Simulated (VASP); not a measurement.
# MoP in VASP: a series of runs, part 2 of 2

VASP 6.6.1.

**3. Single point, PBE**

This run uses another cell than the first one.

File INCAR:

```
PREC = Accurate
ENCUT = 400
EDIFF = 1E-6
ISMEAR = 0
SIGMA = 0.1
LREAL = False
LASPH = True
NELM = 120
ALGO = Normal
ISIF = 2
LWAVE = False
LCHARG = True
LDIPOL = True
IDIPOL = 3
DIPOL = 0.5 0.5 0.342
GGA = PE
LELF = True
LVHAR = True
LVACPOTAV = True
NBANDS = 38
GGA_COMPAT = False
NELMDL = -8
```

File KPOINTS:

```
regular mesh
0
Gamma
  11 11 1
```

File POSCAR:

```
MoP
1.0
    3.1952266600      0.0000000000      0.0000000000
    0.0000000000      3.2410431070      0.0000000000
    0.0000000000      0.0000000000     31.9781858578
Mo P
3 3
Direct
    0.0000000000      0.5000000000      0.2455771449
    0.0000000000      0.0000000000      0.3257399894
    0.0000000000      0.5000000000      0.4138561897
    0.5000000000      0.0000000000      0.2663611384
    0.5000000000      0.5000000000      0.3558853930
    0.5000000000      0.0000000000      0.4442698687
```

Potentials or basis: VASP PAW PBE potentials, release 64 (Mo_sv, P).

The run is started by

```console
$ cat potpaw_PBE.64/Mo_sv/POTCAR potpaw_PBE.64/P/POTCAR > POTCAR
$ mpirun -np 1 vasp_std > vasp.out
```

OUTCAR:

```text
PREC = Accurate
   ENCUT = 400
   EDIFF = 1E-6
   ISMEAR = 0
   LREAL = False
   LASPH = True
   NELM = 120
   ISIF = 2
   GGA = PE
   NELMDL = -8

 ion  position               nearest neighbor table
   1  0.000  0.500  0.246-   4 2.37   4 2.37   4 2.37   4 2.37   2 3.03   2 3.03
   2  0.000  0.000  0.326-   5 2.47   5 2.47   5 2.47   5 2.47   4 2.48   4 2.48   1 3.03   1 3.03
                             3 3.25   3 3.25
   3  0.000  0.500  0.414-   5 2.45   5 2.45   6 2.47   6 2.47   6 2.47   6 2.47   2 3.25   2 3.25

   4  0.500  0.000  0.266-   1 2.37   1 2.37   1 2.37   1 2.37   2 2.48   2 2.48
   5  0.500  0.500  0.356-   3 2.45   3 2.45   2 2.47   2 2.47   2 2.47   2 2.47
   6  0.500  0.000  0.444-   3 2.47   3 2.47   3 2.47   3 2.47

  LATTYP: Found a simple orthorhombic cell.
 ALAT       =     3.1952266600
 B/A-ratio  =     1.0143390288
[... 1196 lines left out ...]
  external PRESSURE =      -2.8514776 kB  Pullay stress =       0.0000000 kB

 VOLUME and BASIS-vectors are now :
 -----------------------------------------------------------------------------
  energy-cutoff  :      400.00
  volume of cell :      331.16
      direct lattice vectors                 reciprocal lattice vectors
     3.195226660  0.000000000  0.000000000     0.312966843  0.000000000  0.000000000
     0.000000000  3.241043107  0.000000000     0.000000000  0.308542641  0.000000000
     0.000000000  0.000000000 31.978185858     0.000000000  0.000000000  0.031271317

 POSITION                                       TOTAL-FORCE (eV/Angst)
 -----------------------------------------------------------------------------------
      0.00000      1.62052      7.85311         0.000000      0.000000     -0.033271
      0.00000      0.00000     10.41657         0.000000      0.000000      0.017024
      0.00000      1.62052     13.23437         0.000000      0.000000     -0.496962
      1.59761      0.00000      8.51775         0.000000      0.000000      0.004705
      1.59761      1.62052     11.38057         0.000000      0.000000      0.075434
      1.59761      0.00000     14.20694         0.000000      0.000000      0.433070
 -----------------------------------------------------------------------------------
    total drift:                                0.000000      0.000000      0.000150

  FREE ENERGIE OF THE ION-ELECTRON SYSTEM (eV)
  ---------------------------------------------------
  free  energy   TOTEN  =       -50.2497406806 eV

  energy  without entropy=      -50.2216889790  energy(sigma->0) =      -50.23571483

 vacuum level on the upper side and lower side of the slab         4.788         3.811
```

OSZICAR:

```text
N       E                     dE             d eps       ncg     rms          rms(c)
DAV:   1     0.349874649556E+03    0.34987E+03   -0.29164E+04  3856   0.997E+02
DAV:   2    -0.338259994204E+02   -0.38370E+03   -0.37580E+03  3418   0.282E+02
DAV:   3    -0.535150141781E+02   -0.19689E+02   -0.19135E+02  3302   0.550E+01
[... 24 lines left out ...]
DAV:  28    -0.502497255130E+02   -0.12393E-04   -0.40353E-07  2168   0.134E-03    0.668E-04
DAV:  29    -0.502497332792E+02   -0.77662E-05   -0.17188E-07  2020   0.760E-04    0.420E-04
DAV:  30    -0.502497371004E+02   -0.38212E-05   -0.13967E-07  2040   0.715E-04    0.406E-04
DAV:  31    -0.502497399054E+02   -0.28050E-05   -0.76354E-08  1950   0.550E-04    0.136E-04
DAV:  32    -0.502497406806E+02   -0.77525E-06   -0.28440E-08  1830   0.359E-04
   1 F= -.50249741E+02 E0= -.50235715E+02  d E =-.280517E-01
```

stdout:

```text
POSCAR found type information on POSCAR MoP
 POSCAR found :  2 types and       6 ions
 scaLAPACK will be used
 LDA part: xc-table for (Slater+PW92), standard interpolation
 POSCAR, INCAR and KPOINTS ok, starting setup
 FFT: planning ... GRIDC
 FFT: planning ... GRID_SOFT
 FFT: planning ... GRID
 WAVECAR not read
 entering main loop
 -----------------------------------------------------------------------------
|                                                                             |
|           W    W    AA    RRRRR   N    N  II  N    N   GGGG   !!!           |
|           W    W   A  A   R    R  NN   N  II  NN   N  G    G  !!!           |
|           W    W  A    A  R    R  N N  N  II  N N  N  G       !!!           |
|           W WW W  AAAAAA  RRRRR   N  N N  II  N  N N  G  GGG   !            |
|           WW  WW  A    A  R   R   N   NN  II  N   NN  G    G                |
|           W    W  A    A  R    R  N    N  II  N    N   GGGG   !!!           |
|                                                                             |
|     Did not find any points to average over, which means that no vacuum     |
|     field-free region was found. Please increase the size of  your cell     |
|     in the dimension of the dipole correction to obtain accurate            |
|     workfunction values.                                                    |
|                                                                             |
 -----------------------------------------------------------------------------
```

Run time: 17 min. Hardware: 1 thread of Intel Xeon 8259CL, shared host; peak memory 0.46 GiB.

What came out:

```yaml
Free_energy: -50.2497 eV
Largest_force: 0.497 eV/Å
Band_gap_on_the_k_mesh: zero (an odd number of electrons rules out a gap without spin polarisation)
```

Forces on the atoms (eV/Å):
```
Mo   0.000  0.000 -0.033
Mo   0.000  0.000  0.017
Mo   0.000  0.000 -0.497
P    0.000  0.000  0.005
P    0.000  0.000  0.075
P    0.000  0.000  0.433
```

Caveat: an odd number of electrons without spin polarisation forces a metal; a magnetic or distorted state may lie lower.
